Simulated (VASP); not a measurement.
# Li2Se: Li into a neighbouring Li vacancy, part 4 of 5

Aim: the barrier for one hop in Li2Se: Li into a neighbouring Li vacancy. The start is a cell from a database of measured crystal structures.

VASP 6.6.1; PBEsol; plane waves and PAW (Se, Li).

So far. Step 3 (Relax the start): The run ended after 9 ionic steps, 0.312 eV below its first step, once the forces on the free atoms met EDIFFG = -0.05. Step 4 (Relax the end): The run ended after 10 ionic steps, 0.333 eV below its first step, once the forces on the free atoms met EDIFFG = -0.05.

### Step 5. Nudged elastic band

Images on a straight line between the ends relax across the path, while springs keep them spaced along it.

This cell carries charge -1, set by NELECT and balanced by a uniform background.

INCAR

```
SYSTEM = Li23Se12
PREC = Normal
ENCUT = 280
EDIFF = 1E-05
NELM = 120
ISMEAR = 0
SIGMA = 0.05
LREAL = Auto
ALGO = Fast
GGA = PS
NELECT = 96
NBANDS = 72
LWAVE = .FALSE.
LCHARG = .FALSE.
NCORE = 2
IMAGES = 3
SPRING = -5
IBRION = 1
POTIM = 0.3
NSW = 50
EDIFFG = -0.05
ISYM = 0
ISIF = 0
```

POSCAR

```
Li23Se12
1.0
    0.0000000000      5.9681962232      5.9681962232
    5.9681962232      0.0000000000      5.9681962232
    8.9522943348      8.9522943348      0.0000000000
Se Li
12 23
Direct
    0.9992653967      0.9988993067      0.0013782489
    0.0005924646      0.0001485277      0.3326327747
    0.0000618047      0.9997998041      0.6666240716
    0.9988037963      0.4992110053      0.0015912001
    0.9897918015      0.5020139097      0.3370007958
    0.0020483417      0.5001385021      0.6644131752
    0.4994238305      0.9985639787      0.0013755085
    0.5025030827      0.9898755637      0.3367478642
    0.5002178873      0.0027005304      0.6640404573
    0.5051451270      0.5050218243      0.9901021818
    0.5023571472      0.5028332357      0.3363605184
    0.4977101979      0.4981642547      0.6691402795
    0.3775868224      0.3782991814      0.5799373570
    0.3757195413      0.3752163317      0.9175066130
    0.3781761544      0.8707409952      0.2541479417
    0.3778738386      0.8737126130      0.5805609496
    0.3763793719      0.8735191450      0.9158006766
    0.8703425742      0.3780060650      0.2541741391
    0.8734115616      0.3772845064      0.5807526639
    0.8734849590      0.3763228313      0.9158219470
    0.8704260312      0.8704470832      0.2542038164
    0.8773281889      0.8776080292      0.5784630484
    0.8727418626      0.8725659737      0.9211794975
    0.1237466953      0.1234374944      0.0854137899
    0.1379731821      0.1381877549      0.4066190517
    0.1246158037      0.1248951045      0.7502262178
    0.1368822815      0.6108346344      0.0933919894
    0.1389589716      0.6129673826      0.4061582626
    0.1236447472      0.6237145700      0.7514030580
    0.6114354780      0.1371241113      0.0932018538
    0.6131480432      0.1387787542      0.4061777836
    0.6237683503      0.1241990863      0.7512163700
    0.6100631268      0.6103135465      0.0937362603
    0.6245616398      0.6248552326      0.4165123885
    0.6255855267      0.6258984959      0.7479190801
```

KPOINTS

```
Automatic mesh
0
Gamma
2 2 1
0 0 0
```

00/POSCAR

```
Li23Se12
1.0
    0.0000000000      5.9681962232      5.9681962232
    5.9681962232      0.0000000000      5.9681962232
    8.9522943348      8.9522943348      0.0000000000
Se Li
12 23
Direct
    0.9992653967      0.9988993067      0.0013782489
    0.0005924646      0.0001485277      0.3326327747
    0.0000618047      0.9997998041      0.6666240716
    0.9988037963      0.4992110053      0.0015912001
    0.9897918015      0.5020139097      0.3370007958
    0.0020483417      0.5001385021      0.6644131752
    0.4994238305      0.9985639787      0.0013755085
    0.5025030827      0.9898755637      0.3367478642
    0.5002178873      0.0027005304      0.6640404573
    0.5051451270      0.5050218243      0.9901021818
    0.5023571472      0.5028332357      0.3363605184
    0.4977101979      0.4981642547      0.6691402795
    0.3775868224      0.3782991814      0.5799373570
    0.3757195413      0.3752163317      0.9175066130
    0.3781761544      0.8707409952      0.2541479417
    0.3778738386      0.8737126130      0.5805609496
    0.3763793719      0.8735191450      0.9158006766
    0.8703425742      0.3780060650      0.2541741391
    0.8734115616      0.3772845064      0.5807526639
    0.8734849590      0.3763228313      0.9158219470
    0.8704260312      0.8704470832      0.2542038164
    0.8773281889      0.8776080292      0.5784630484
    0.8727418626      0.8725659737      0.9211794975
    0.1237466953      0.1234374944      0.0854137899
    0.1379731821      0.1381877549      0.4066190517
    0.1246158037      0.1248951045      0.7502262178
    0.1368822815      0.6108346344      0.0933919894
    0.1389589716      0.6129673826      0.4061582626
    0.1236447472      0.6237145700      0.7514030580
    0.6114354780      0.1371241113      0.0932018538
    0.6131480432      0.1387787542      0.4061777836
    0.6237683503      0.1241990863      0.7512163700
    0.6100631268      0.6103135465      0.0937362603
    0.6245616398      0.6248552326      0.4165123885
    0.6255855267      0.6258984959      0.7479190801
```

01/POSCAR

```
Li23Se12
1.0
    0.0000000000      5.9681962232      5.9681962232
    5.9681962232      0.0000000000      5.9681962232
    8.9522943348      8.9522943348      0.0000000000
Se Li
12 23
Direct
    0.9996936640      0.9996298342      0.0005764701
   -0.0004323310     -0.0009098897      0.3322652809
   -0.0015274385      0.9986617696      0.6691860360
    0.9987763620      0.4987029868      0.0019517449
    0.9916196185      0.5037347354      0.3353725032
    0.0012056647      0.5004357504      0.6648058754
    0.4986975008      0.9988601227      0.0017738444
    0.5043668770      0.9916156044      0.3350830994
    0.5001574279      0.0022248422      0.6644513920
    0.5035173829      0.5037708139      0.9927366054
    0.5015118312      0.5018572684      0.3359091494
    0.4980729120      0.4989291950      0.6682731147
    0.3769101604      0.3778554598      0.5804389149
    0.3752295303      0.3753638578      0.9173485019
    0.3737968130      0.8744860085      0.2559149852
    0.3737473917      0.8776556105      0.5787411956
    0.3759774937      0.8742711380      0.9158246288
    0.8743728886      0.3734050554      0.2559255292
    0.8767953292      0.3736876701      0.5791672718
    0.8736446797      0.3762443491      0.9159863294
    0.8715667414      0.8712129552      0.2533087512
    0.8800886728      0.8805825789      0.5772344626
    0.8728217488      0.8729459392      0.9206793990
    0.1230730857      0.1228792965      0.0859932100
    0.1936927316      0.1938861489      0.3701516226
    0.1242025771      0.1248134964      0.7501058654
    0.1329954954      0.6146740183      0.0916707594
    0.1345008518      0.6168120479      0.4079319357
    0.1232488057      0.6244273738      0.7514655384
    0.6150415407      0.1333257374      0.0914727155
    0.6171045887      0.1343800488      0.4079272619
    0.6241545006      0.1242243751      0.7511788692
    0.6128250935      0.6133825410      0.0925255444
    0.6256631996      0.6258092438      0.4156347294
    0.6255800196      0.6262806677      0.7474904276
```

02/POSCAR

```
Li23Se12
1.0
    0.0000000000      5.9681962232      5.9681962232
    5.9681962232      0.0000000000      5.9681962232
    8.9522943348      8.9522943348      0.0000000000
Se Li
12 23
Direct
    1.0001219314      1.0003603618     -0.0002253087
   -0.0014571265     -0.0019683071      0.3318977872
   -0.0031166818      0.9975237352      0.6717480003
    0.9987489278      0.4981949684      0.0023122897
    0.9934474356      0.5054555611      0.3337442106
    0.0003629878      0.5007329986      0.6651985756
    0.4979711711      0.9991562668      0.0021721804
    0.5062306712      0.9933556450      0.3334183345
    0.5000969685      0.0017491540      0.6648623266
    0.5018896388      0.5025198035      0.9953710289
    0.5006665152      0.5008813010      0.3354577804
    0.4984356260      0.4996941354      0.6674059498
    0.3762334983      0.3774117381      0.5809404728
    0.3747395194      0.3755113838      0.9171903908
    0.3694174715      0.8782310218      0.2576820287
    0.3696209448      0.8815986080      0.5769214416
    0.3755756155      0.8750231310      0.9158485809
    0.8784032030      0.3688040459      0.2576769192
    0.8801790968      0.3700908338      0.5775818797
    0.8738044004      0.3761658669      0.9161507119
    0.8727074516      0.8719788271      0.2524136861
    0.8828491568      0.8835571286      0.5760058768
    0.8729016350      0.8733259046      0.9201793004
    0.1223994761      0.1223210986      0.0865726300
    0.2494122811      0.2495845428      0.3336841935
    0.1237893506      0.1247318882      0.7499855129
    0.1291087094      0.6185134023      0.0899495295
    0.1300427320      0.6206567132      0.4097056088
    0.1228528642      0.6251401775      0.7515280187
    0.6186476035      0.1295273635      0.0897435772
    0.6210611342      0.1299813434      0.4096767402
    0.6245406509      0.1242496638      0.7511413684
    0.6155870602      0.6164515356      0.0913148284
    0.6267647594      0.6267632550      0.4147570704
    0.6255745125      0.6266628396      0.7470617750
```

03/POSCAR

```
Li23Se12
1.0
    0.0000000000      5.9681962232      5.9681962232
    5.9681962232      0.0000000000      5.9681962232
    8.9522943348      8.9522943348      0.0000000000
Se Li
12 23
Direct
    1.0005501988      1.0010908893     -0.0010270874
   -0.0024819221     -0.0030267246      0.3315302934
   -0.0047059250      0.9963857007      0.6743099646
    0.9987214936      0.4976869499      0.0026728345
    0.9952752526      0.5071763868      0.3321159181
   -0.0004796892      0.5010302468      0.6655912757
    0.4972448414      0.9994524108      0.0025705163
    0.5080944655      0.9950956857      0.3317535697
    0.5000365090      0.0012734658      0.6652732613
    0.5002618947      0.5012687931      0.9980054524
    0.4998211992      0.4999053336      0.3350064115
    0.4987983401      0.5004590757      0.6665387850
    0.3755568363      0.3769680164      0.5814420306
    0.3742495084      0.3756589098      0.9170322796
    0.3650381300      0.8819760351      0.2594490722
    0.3654944980      0.8855416055      0.5751016876
    0.3751737373      0.8757751240      0.9158725330
    0.8824335173      0.3642030363      0.2594283092
    0.8835628645      0.3664939975      0.5759964876
    0.8739641211      0.3760873847      0.9163150944
    0.8738481619      0.8727446990      0.2515186210
    0.8856096408      0.8865316782      0.5747772911
    0.8729815213      0.8737058700      0.9196792019
    0.1217258665      0.1217629007      0.0871520501
    0.3051318306      0.3052829368      0.2972167644
    0.1233761240      0.1246502800      0.7498651605
    0.1252219234      0.6223527862      0.0882282996
    0.1255846121      0.6245013784      0.4114792820
    0.1224569228      0.6258529812      0.7515904990
    0.6222536662      0.1257289896      0.0880144390
    0.6250176797      0.1255826379      0.4114262185
    0.6249268012      0.1242749526      0.7511038677
    0.6183490270      0.6195205302      0.0901041124
    0.6278663193      0.6277172662      0.4138794113
    0.6255690054      0.6270450114      0.7466331225
```

04/POSCAR

```
Li23Se12
1.0
    0.0000000000      5.9681962232      5.9681962232
    5.9681962232      0.0000000000      5.9681962232
    8.9522943348      8.9522943348      0.0000000000
Se Li
12 23
Direct
    1.0009784661      1.0018214168     -0.0018288662
   -0.0035067177     -0.0040851420      0.3311627996
   -0.0062951683      0.9952476662      0.6768719290
    0.9986940593      0.4971789314      0.0030333793
    0.9971030696      0.5088972125      0.3304876255
   -0.0013223661      0.5013274951      0.6659839759
    0.4965185117      0.9997485548      0.0029688523
    0.5099582598      0.9968357264      0.3300888048
    0.4999760496      0.0007977776      0.6656841960
    0.4986341506      0.5000177827      1.0006398760
    0.4989758832      0.4989293663      0.3345550425
    0.4991610542      0.5012240160      0.6656716201
    0.3748801742      0.3765242948      0.5819435885
    0.3737594974      0.3758064359      0.9168741685
    0.3606587886      0.8857210484      0.2612161157
    0.3613680511      0.8894846030      0.5732819336
    0.3747718591      0.8765271170      0.9158964852
    0.8864638317      0.3596020267      0.2611796993
    0.8869466321      0.3628971612      0.5744110955
    0.8741238418      0.3760089025      0.9164794768
    0.8749888721      0.8735105710      0.2506235558
    0.8883701247      0.8895062279      0.5735487053
    0.8730614075      0.8740858355      0.9191791034
    0.1210522569      0.1212047028      0.0877314702
    0.3608513801      0.3609813308      0.2607493353
    0.1229628974      0.1245686719      0.7497448081
    0.1213351373      0.6261921702      0.0865070696
    0.1211264923      0.6283460437      0.4132529551
    0.1220609813      0.6265657850      0.7516529794
    0.6258597290      0.1219306157      0.0862853007
    0.6289742252      0.1211839325      0.4131756968
    0.6253129515      0.1243002414      0.7510663669
    0.6211109937      0.6225895247      0.0888933965
    0.6289678791      0.6286712774      0.4130017522
    0.6255634983      0.6274271832      0.7462044700
```

Potentials, in the order of the species: Se and Li (PBE family, release 64).

Launch:

```
mpirun -np 6 vasp_std
```

The log of the run:

```text
[banner, memory and clock lines left out]
running    6 mpi-ranks, on    1 nodes
 each image running on    2 cores
 distrk:  each k-point on    2 cores,    1 groups
 distr:  one band on    2 cores,    1 groups

 POSCAR found type information on POSCAR SeLi
 01/POSCAR found :  2 types and      35 ions
 [... a notice as in an earlier step ...]

 LDA part: xc-table for (Slater+PW92), standard interpolation
 POSCAR found type information on POSCAR SeLi
 00/POSCAR found :  2 types and      35 ions
 POSCAR found type information on POSCAR SeLi
 04/POSCAR found :  2 types and      35 ions
 [... a notice as in an earlier step ...]

 POSCAR, INCAR and KPOINTS ok, starting setup
 FFT: planning ... GRIDC
 FFT: planning ... GRID_SOFT
 FFT: planning ... GRID
 WAVECAR not read
 entering main loop
       N       E                     dE             d eps       ncg     rms          rms(c)
DAV:   1     0.270148498980E+03    0.27015E+03   -0.23879E+04   576   0.647E+02
DAV:   2    -0.995364075534E+02   -0.36968E+03   -0.35279E+03   728   0.136E+02
DAV:   3    -0.134434628360E+03   -0.34898E+02   -0.34739E+02   736   0.458E+01
DAV:   4    -0.135048106847E+03   -0.61348E+00   -0.61279E+00   704   0.702E+00
BRMIX: very serious problems
 the old and the new charge density differ
 old charge density:    95.00000 new   95.99999
DAV:   5    -0.135058298422E+03   -0.10192E-01   -0.10189E-01   728   0.869E-01BRMIX: very serious problems
 the old and the new charge density differ
 old charge density:    95.00000 new   95.99999
    0.897E+00
BRMIX: very serious problems
 the old and the new charge density differ
 old charge density:    95.00000 new   95.99999
RMM:   6    -0.132370224754E+03    0.26881E+01   -0.42172E+00   576   0.376E+00    0.544E+00
RMM:   7    -0.132096241957E+03    0.27398E+00   -0.35428E+00   576   0.349E+00    0.242E+00
RMM:   8    -0.132110592984E+03   -0.14351E-01   -0.41388E-01   576   0.138E+00    0.759E-01
RMM:   9    -0.132094416600E+03    0.16176E-01   -0.53004E-02   576   0.532E-01    0.278E-01
RMM:  10    -0.132103443003E+03   -0.90264E-02   -0.38958E-02   576   0.382E-01    0.582E-01
RMM:  11    -0.132096877995E+03    0.65650E-02   -0.14146E-02   576   0.244E-01    0.791E-02
RMM:  12    -0.132096940046E+03   -0.62050E-04   -0.32920E-03   576   0.128E-01    0.194E-02
RMM:  13    -0.132096996736E+03   -0.56691E-04   -0.39544E-04   576   0.493E-02    0.337E-02
RMM:  14    -0.132096969294E+03    0.27443E-04   -0.46431E-05   555   0.195E-02    0.246E-02
RMM:  15    -0.132096965726E+03    0.35675E-05   -0.43891E-05   550   0.140E-02
   1 F= -.13209697E+03 E0= -.13209697E+03  d E =-.132097E+03
 BRION: g(F)=  0.201E+00 g(S)=  0.000E+00
 bond charge predicted
       N       E                     dE             d eps       ncg     rms          rms(c)
DAV:   1    -0.132130385503E+03   -0.33416E-01   -0.10010E+00   728   0.232E+00    0.332E-01
RMM:   2    -0.132133671195E+03   -0.32857E-02   -0.43689E-02   576   0.506E-01    0.712E-02
RMM:   3    -0.132133660454E+03    0.10740E-04   -0.40564E-03   576   0.178E-01    0.801E-02
RMM:   4    -0.132133598894E+03    0.61560E-04   -0.13513E-03   574   0.828E-02    0.322E-02
RMM:   5    -0.132133612210E+03   -0.13316E-04   -0.15269E-04   557   0.342E-02    0.224E-02
RMM:   6    -0.132133616306E+03   -0.40957E-05   -0.40202E-05   473   0.158E-02
   2 F= -.13213362E+03 E0= -.13213362E+03  d E =-.366506E-01
[... from here on, the cycles between the ionic steps are left out ...]
   3 F= -.13218520E+03 E0= -.13218520E+03  d E =-.515884E-01
   4 F= -.13219001E+03 E0= -.13219001E+03  d E =-.480687E-02
   5 F= -.13219769E+03 E0= -.13219769E+03  d E =-.767561E-02
   6 F= -.13220242E+03 E0= -.13220242E+03  d E =-.473096E-02
   7 F= -.13220724E+03 E0= -.13220724E+03  d E =-.481935E-02
   8 F= -.13221083E+03 E0= -.13221083E+03  d E =-.358797E-02
   9 F= -.13221390E+03 E0= -.13221390E+03  d E =-.307121E-02
  10 F= -.13221687E+03 E0= -.13221687E+03  d E =-.297798E-02
 BRION: g(F)=  0.167E-02 g(S)=  0.000E+00
 BRIONS problems: POTIM should be increased
 retain N=  1 mean eig=13.58
 eig:  13.579
 bond charge predicted
       N       E                     dE             d eps       ncg     rms          rms(c)
DAV:   1    -0.132218601262E+03   -0.17296E-02   -0.19165E-01   600   0.112E+00    0.179E-01
RMM:   2    -0.132219435565E+03   -0.83430E-03   -0.10059E-02   576   0.265E-01    0.286E-02
RMM:   3    -0.132219533409E+03   -0.97845E-04   -0.10377E-03   576   0.104E-01    0.447E-02
RMM:   4    -0.132219529158E+03    0.42512E-05   -0.17989E-04   576   0.410E-02    0.120E-02
RMM:   5    -0.132219532391E+03   -0.32327E-05   -0.30148E-05   435   0.171E-02
  11 F= -.13221953E+03 E0= -.13221953E+03  d E =-.265772E-02
 BRION: g(F)=  0.133E-02 g(S)=  0.000E+00
 BRIONS problems: POTIM should be increased
 retain N=  1 mean eig=17.40
 eig:  17.396
 reached required accuracy - stopping structural energy minimisation
```

The job ended after 2.2 min (6 MPI ranks of AMD EPYC 7R43, shared host; peak memory 0.99 GiB).

[end of part 4 of 5]

[Lines on the potential files, build, host, timing and source positions are cut from VASP's logs without a mark.]

[Logs are printed without paths, hosts, clocks, repeated set-up lines and the standing remarks that a program may print on its own settings, such as how far it seeks lower states.]

[Hosts, paths, dates, database ids (printed as entryN), source tags and the programs' standing remarks are cut or masked in the printed files.]

[Runs that stopped without an error message from VASP are left out.]
